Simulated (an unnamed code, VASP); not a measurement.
# Cross-check of Mn3AlC between VASP and the unnamed code, part 2 of 2

Wanted: the spread between two codes on one cell, functional and k mesh. The cell is taken from a series of runs on this material, whose earlier steps may have relaxed, scaled, displaced or heated it; both programs get it as it stands.

VASP 6.6.1 and the unnamed code.

So far: The starting structure; the unnamed code: relaxation of cell and atoms, PBEsol.

### 3. VASP: relaxation of cell and atoms, PBEsol

Level of this step: PBEsol, spin-polarised from a ferromagnetic start; plane waves and PAW (Mn_pv, Al, C) (VASP).

The same cell, functional, mesh and smearing now go to VASP, with its own data sets.

Lines of VASP's logs that name or quote its potential files are left out.

INCAR reads:

```
SYSTEM = Mn3AlC
PREC = Accurate
ENCUT = 600
EDIFF = 1E-07
NELM = 200
ISMEAR = 0
SIGMA = 0.15
LREAL = .FALSE.
ALGO = Normal
GGA = PS
NBANDS = 33
ISPIN = 2
MAGMOM = 1.09 1.09 1.09 -0.05 -0.09
LASPH = .TRUE.
LMAXMIX = 4
LORBIT = 11
LWAVE = .FALSE.
LCHARG = .FALSE.
ISIF = 3
IBRION = 2
NSW = 80
EDIFFG = -0.005
GGA_COMPAT = .FALSE.
NELMIN = 4
KPAR = 2
```

POSCAR reads:

```
Mn3AlC
1.0
    3.7577910000      0.0000000000      0.0000000000
    0.0000000000      3.7577910000      0.0000000000
    0.0000000000      0.0000000000      3.7577910000
Mn Al C
3 1 1
Direct
    0.0000000000      0.4999998669      0.4999998669
    0.4999998669      0.4999998669      0.0000000000
    0.4999998669      0.0000000000      0.4999998669
    0.0000000000      0.0000000000      0.0000000000
    0.4999998669      0.4999998669      0.4999998669
```

KPOINTS reads:

```
Automatic mesh
0
Gamma
12 12 12
0 0 0
```

The projector-augmented-wave data sets are Mn_pv, Al and C (PBE family, release 64).

Run with:

```
$ mpirun -np 2 vasp_std
```

Numbers of over 12 decimals in the logs are rounded to 6 here.

The program printed:

```text
[banner, memory and clock lines left out]
running    2 mpi-ranks, on    1 nodes
 distrk:  each k-point on    1 cores,    2 groups
 distr:  one band on    1 cores,    1 groups

 POSCAR found type information on POSCAR MnAlC
 POSCAR found :  3 types and       5 ions
|                                                                             |
|               ----> ADVICE to this user running VASP <----                  |
|                                                                             |
|     You enforced a specific xc type in the INCAR file but a different       |
|     [... a line on the potential file left out ...]
|     I HOPE YOU KNOW WHAT YOU ARE DOING!                                     |
|                                                                             |

 LDA part: xc-table for (Slater+PW92), standard interpolation
 POSCAR, INCAR and KPOINTS ok, starting setup
 FFT: planning ... GRIDC
 FFT: planning ... GRID_SOFT
 FFT: planning ... GRID
 WAVECAR not read
 entering main loop
       N       E                     dE             d eps       ncg     rms          rms(c)
DAV:   1     0.556574931979E+03    0.55657E+03   -0.27015E+04 11208   0.189E+03
DAV:   2    -0.129655680725E+02   -0.56954E+03   -0.54218E+03 11104   0.531E+02
DAV:   3    -0.524656121082E+02   -0.39500E+02   -0.37889E+02 12080   0.150E+02
DAV:   4    -0.536955942623E+02   -0.12300E+01   -0.12192E+01 12417   0.257E+01
DAV:   5    -0.537200777312E+02   -0.24483E-01   -0.24469E-01 13196   0.394E+00    0.372E+01
DAV:   6    -0.478298541804E+02    0.58902E+01   -0.89377E+01 13285   0.891E+01    0.187E+01
DAV:   7    -0.440606367309E+02    0.37692E+01   -0.21435E+01 11541   0.464E+01    0.690E+00
DAV:   8    -0.440653097064E+02   -0.46730E-02   -0.11732E+00 11839   0.627E+00    0.316E+00
DAV:   9    -0.440425782975E+02    0.22731E-01   -0.10357E-01 13042   0.264E+00    0.982E-01
DAV:  10    -0.440412777634E+02    0.13005E-02   -0.17883E-02 11905   0.103E+00    0.366E-01
DAV:  11    -0.440405816621E+02    0.69610E-03   -0.17978E-03 13889   0.317E-01    0.204E-01
DAV:  12    -0.440405584873E+02    0.23175E-04   -0.41563E-04 13491   0.151E-01    0.758E-02
DAV:  13    -0.440405651718E+02   -0.66845E-05   -0.53187E-05 12883   0.608E-02    0.316E-02
DAV:  14    -0.440405626898E+02    0.24820E-05   -0.81738E-06 13483   0.184E-02    0.171E-02
DAV:  15    -0.440405633421E+02   -0.65231E-06   -0.26501E-06 12051   0.128E-02    0.539E-03
DAV:  16    -0.440405632834E+02    0.58654E-07   -0.30605E-07  9719   0.396E-03
   1 F= -.44040563E+02 E0= -.44020878E+02  d E =-.440406E+02  mag=     3.7237
 curvature:   0.00 expect dE= 0.000E+00 dE for cont linesearch  0.000E+00
 trial: gam= 0.00000 g(F)=  0.000E+00 g(S)=  0.149E-03 ort = 0.000E+00 (trialstep = 0.100E+01)
 search vector abs. value=  0.149E-03
 bond charge predicted
       N       E                     dE             d eps       ncg     rms          rms(c)
DAV:   1    -0.440451701803E+02   -0.46068E-02   -0.56463E-02 11574   0.271E+00    0.657E-01
DAV:   2    -0.440426456174E+02    0.25246E-02   -0.39767E-02 11961   0.205E+00    0.489E-01
DAV:   3    -0.440406149625E+02    0.20307E-02   -0.63284E-03 11850   0.855E-01    0.944E-02
DAV:   4    -0.440405758331E+02    0.39129E-04   -0.24921E-04 11335   0.834E-02    0.556E-02
DAV:   5    -0.440405485817E+02    0.27251E-04   -0.36545E-05 12010   0.469E-02    0.149E-02
DAV:   6    -0.440405474875E+02    0.10941E-05   -0.28427E-06 11996   0.132E-02    0.609E-03
DAV:   7    -0.440405477448E+02   -0.25721E-06   -0.86799E-07 10790   0.818E-03    0.208E-03
DAV:   8    -0.440405478932E+02   -0.14842E-06   -0.53171E-08  5705   0.220E-03    0.924E-04
DAV:   9    -0.440405479490E+02   -0.55778E-07   -0.19505E-08  5585   0.107E-03
   2 F= -.44040548E+02 E0= -.44020809E+02  d E =0.153345E-04  mag=     3.7342
 trial-energy change:    0.000015  1 .order    0.000016   -0.000149    0.000182
 step:   0.4550(harm=  0.4509)  dis= 0.00000  next Energy=   -44.040597 (dE=-0.340E-04)
 bond charge predicted
       N       E                     dE             d eps       ncg     rms          rms(c)
DAV:   1    -0.440419654536E+02   -0.14176E-02   -0.16750E-02 11574   0.147E+00    0.358E-01
DAV:   2    -0.440412171457E+02    0.74831E-03   -0.11762E-02 11953   0.111E+00    0.265E-01
DAV:   3    -0.440406189621E+02    0.59818E-03   -0.18721E-03 11824   0.466E-01    0.516E-02
DAV:   4    -0.440406070676E+02    0.11894E-04   -0.73005E-05 11296   0.448E-02    0.301E-02
DAV:   5    -0.440405987924E+02    0.82752E-05   -0.10807E-05 12015   0.258E-02    0.801E-03
DAV:   6    -0.440405982737E+02    0.51872E-06   -0.82201E-07 10439   0.706E-03    0.332E-03
DAV:   7    -0.440405981373E+02    0.13640E-06   -0.26824E-07  8983   0.506E-03    0.111E-03
DAV:   8    -0.440405980688E+02    0.68530E-07   -0.24158E-08  5571   0.176E-03
   3 F= -.44040598E+02 E0= -.44020888E+02  d E =-.347853E-04  mag=     3.7285
 curvature:  -0.23 expect dE=-0.244E-09 dE for cont linesearch -0.244E-09
 trial: gam= 0.00000 g(F)=  0.103E-46 g(S)=  0.108E-08 ort =-0.402E-06 (trialstep = 0.891E+00)
 search vector abs. value=  0.118E-08
 reached required accuracy - stopping structural energy minimisation
```

OUTCAR, selected parts (step 3):

```text
ion  position               nearest neighbor table
   1  0.000  0.500  0.500-   5 1.88   5 1.88   4 2.66   2 2.66   3 2.66   4 2.66   2 2.66   4 2.66
                             2 2.66   3 2.66   3 2.66   4 2.66   3 2.66   2 2.66
   2  0.500  0.500  0.000-   5 1.88   5 1.88   4 2.66   1 2.66   3 2.66   4 2.66   3 2.66   4 2.66
                             1 2.66   3 2.66   1 2.66   1 2.66   3 2.66   4 2.66
   3  0.500  0.000  0.500-   5 1.88   5 1.88   4 2.66   1 2.66   2 2.66   4 2.66   2 2.66   4 2.66
                             1 2.66   2 2.66   1 2.66   4 2.66   1 2.66   2 2.66
   4  0.000  0.000  0.000-   1 2.66   2 2.66   3 2.66   1 2.66   3 2.66   1 2.66   2 2.66   2 2.66
                             3 2.66   1 2.66   3 2.66   2 2.66
   5  0.500  0.500  0.500-   1 1.88   2 1.88   3 1.88   1 1.88   3 1.88   2 1.88

  LATTYP: Found a simple cubic cell.
 ALAT       =     3.7577910000

 Subroutine GETGRP returns: Found 48 space group operations
 (whereof 48 operations were pure point group operations)

The static configuration has the point symmetry O_h .

 Found     84 irreducible k-points:

   k-points           NKPTS =     84   k-points in BZ     NKDIM =     84   number of bands    NBANDS=     33

   dimension x,y,z NGX =    30 NGY =   30 NGZ =   30
   dimension x,y,z NGXF=    60 NGYF=   60 NGZF=   60

   ENCUT  =  600.0 eV  44.10 Ry    6.64 a.u.   7.51  7.51  7.51*2*pi/ulx,y,z

   NELECT =      46.0000    total number of electrons

 k-points in reciprocal lattice and weights: Automatic mesh
   0.00000000  0.00000000  0.00000000       0.001
   0.08333333  0.00000000  0.00000000       0.003
   0.16666667  0.00000000  0.00000000       0.003
   0.25000000  0.00000000  0.00000000       0.003
   0.33333333  0.00000000  0.00000000       0.003
   0.41666667  0.00000000  0.00000000       0.003
   0.50000000  0.00000000  0.00000000       0.002
   0.08333333  0.08333333  0.00000000       0.007
   0.16666667  0.08333333  0.00000000       0.014
[...]
0.50000000  0.50000000  0.41666667       0.003
   0.50000000  0.50000000  0.50000000       0.001

 average (electrostatic) potential at core
       1 -64.7402       2 -64.7402       3 -64.7402       4 -69.7807       5 -45.3875

 E-fermi :   9.6150

 spin component 1
 k-point     1 :       0.0000    0.0000    0.0000
  band No.  band energies     occupation
    ...
     20       8.6476      1.00000
     21       8.6476      1.00000
     22       8.6476      1.00000
     23       9.0794      1.00000
     24       9.0794      1.00000
     25      10.3373      0.00000
     26      10.4328      0.00000
     27      10.4328      0.00000
     28      10.4328      0.00000
     29      13.2018      0.00000
    ...

 k-point     2 :       0.0833    0.0000    0.0000
  band No.  band energies     occupation
    ...
     20       8.6195      1.00000
     21       8.6701      1.00000
     22       8.6701      1.00000
     23       9.0809      1.00000
     24       9.0959      1.00000
     25      10.2970      0.00000
     26      10.4329      0.00000
     27      10.4737      0.00000
     28      10.4737      0.00000
     29      13.1156      0.00000
    ...

 k-point     3 :       0.1667    0.0000    0.0000
  band No.  band energies     occupation
    ...
     20       8.5398      1.00000
     21       8.7224      1.00000
     22       8.7224      1.00000
     23       9.0061      1.00000
     24       9.0841      1.00000
     25      10.1783      0.00000
     26      10.4332      0.00000
     27      10.5970      0.00000
     28      10.5970      0.00000
     29      13.1097      0.00000
    ...

 k-point     4 :       0.2500    0.0000    0.0000
  band No.  band energies     occupation
    ...
     20       8.4232      1.00000
     21       8.7749      1.00000
     22       8.7749      1.00000
     23       8.7768      1.00000
     24       9.0840      1.00000
     25       9.9905      0.00020
     26      10.4336      0.00000
     27      10.7902      0.00000
     28      10.7902      0.00000
     29      13.2810      0.00000
    ...

 k-point     5 :       0.3333    0.0000    0.0000
  band No.  band energies     occupation
    ...
     20       8.2950      1.00000
     21       8.5613      1.00000
     22       8.8100      1.00000
     23       8.8100      1.00000
     24       9.0706      1.00000
     25       9.7637      0.08057
     26      10.4339      0.00000
     27      11.0087      0.00000
     28      11.0087      0.00000
     29      13.4962      0.00000
    ...

 k-point     6 :       0.4167    0.0000    0.0000
  band No.  band energies     occupation
    ...
     21       8.4404      1.00000
     22       8.8274      1.00000
     23       8.8274      1.00000
     24       9.0313      1.00000
     25       9.5689      0.66837
     26      10.4342      0.00000
     27      11.1836      0.00000
     28      11.1836      0.00000
     29      13.6526      0.00000
     30      14.5285      0.00000
    ...

  Total       -0.0001933     -0.0001933     -0.0001933      0.0000000     -0.0000000      0.0000000
  in kB       -0.0058322     -0.0058322     -0.0058322      0.0000000     -0.0000000      0.0000000
  external PRESSURE =      -0.0058322 kB  Pullay stress =       0.0000000 kB

  energy-cutoff  :      600.00
  volume of cell :       53.11
      direct lattice vectors                 reciprocal lattice vectors
     3.758975271  0.000000000  0.000000000     0.266029949 -0.000000000  0.000000000
     0.000000000  3.758975271  0.000000000    -0.000000000  0.266029949 -0.000000000
    -0.000000000  0.000000000  3.758975271    -0.000000000 -0.000000000  0.266029949

 POSITION                                       TOTAL-FORCE (eV/Angst)
 -----------------------------------------------------------------------------------
     -0.00000      1.87949      1.87949        -0.000000      0.000000      0.000000
      1.87949      1.87949      0.00000         0.000000     -0.000000      0.000000
      1.87949      0.00000      1.87949        -0.000000      0.000000      0.000000
      0.00000      0.00000      0.00000         0.000000     -0.000000      0.000000
      1.87949      1.87949      1.87949        -0.000000      0.000000      0.000000
 -----------------------------------------------------------------------------------
    total drift:                                0.000896      0.000896      0.000896

  FREE ENERGIE OF THE ION-ELECTRON SYSTEM (eV)
  ---------------------------------------------------
  free  energy   TOTEN  =       -44.0405980688 eV

  energy  without entropy=      -44.0011787134  energy(sigma->0) =      -44.02088839

 reached required accuracy - stopping structural energy minimisation

 total charge
# of ion       s       p       d       tot
------------------------------------------
    1        0.354   6.432   5.270  12.057
    2        0.354   6.432   5.270  12.057
    3        0.354   6.432   5.270  12.057
    4        0.397   0.392   0.000   0.789
    5        0.907   1.629   0.000   2.536
--------------------------------------------------
tot          2.367  21.318  15.811  39.495

 magnetization (x)
# of ion       s       p       d       tot
------------------------------------------
    1        0.003   0.005   1.266   1.275
    2        0.003   0.005   1.266   1.275
    3        0.003   0.005   1.266   1.275
    4       -0.015  -0.031   0.000  -0.046
    5       -0.011  -0.078   0.000  -0.090
--------------------------------------------------
tot         -0.017  -0.093   3.799   3.689

[... 6 further parts left out ...]
```

The magnetic state follows from one typed start and may not be the lowest. The PAW data sets were made with PBE, which is usual practice but a small mismatch for other functionals. The run keeps the 48 symmetry operations of its start, so it cannot find a distortion of lower symmetry.

### 4. Comparison

Known differences besides the potentials themselves: VASP starts from the moments at which the unnamed code ended; the data sets hold 52 valence electrons in the unnamed code (on its PAW soft_1 files) and 46 in VASP; the cutoff is 420 eV in the unnamed code and 600 eV in VASP; the unnamed code makes its cores anew for this functional, VASP keeps those of its PBE data sets; the unnamed code adds a Pulay correction to the stress that steers its cell, VASP none; site moments are counted in spheres of each program's own size. Total energies have different zeros and are not compared.

Both answers:

```
                                         quantity  unnamed  VASP  difference
                                      volume (Å³)   53.07  53.11     -0.07 %
edge a after relaxation, in the typed setting (Å)   3.758  3.759     -0.03 %
                                total moment (μB)    3.70   3.73       -0.03
                               moment on Mn1 (μB)    1.09   1.27       -0.18
                               moment on Mn2 (μB)    1.09   1.27       -0.18
                               moment on Mn3 (μB)    1.09   1.27       -0.18
                                moment on C5 (μB)   -0.09  -0.09        0.00
                               moment on Al4 (μB)   -0.05  -0.05       -0.01
```

### 5. Results

```yaml
difference_in_volume_relaxation_of_cell_and_atoms_pbesol: -0.075 %
```

**Reading.** The difference in volume is -0.075 % (relaxation of cell and atoms, PBEsol), within the 1.2 % picked in this series as the mark of a large difference, as far as the stopping tolerances let one tell. The data sets hold unlike numbers of valence electrons (52 in the unnamed code and 46 in VASP), so part of the differences may come from the potentials. 1 further pair of this series is not shown here. Such differences can come from data sets, numerical settings and the points named under the comparisons, not from the functional's error against experiment.

[Lines on the potential files, build, host, timing and source positions are cut from VASP's logs without a mark.]

[Logs are printed without paths, hosts, clocks, repeated set-up lines and the standing remarks that a program may print on its own settings, such as how far it seeks lower states.]

[Hosts, paths, dates, database ids (printed as entryN), source tags and the programs' standing remarks are cut or masked in the printed files.]

[VASP runs that did not converge can be left out without a line of their own.]
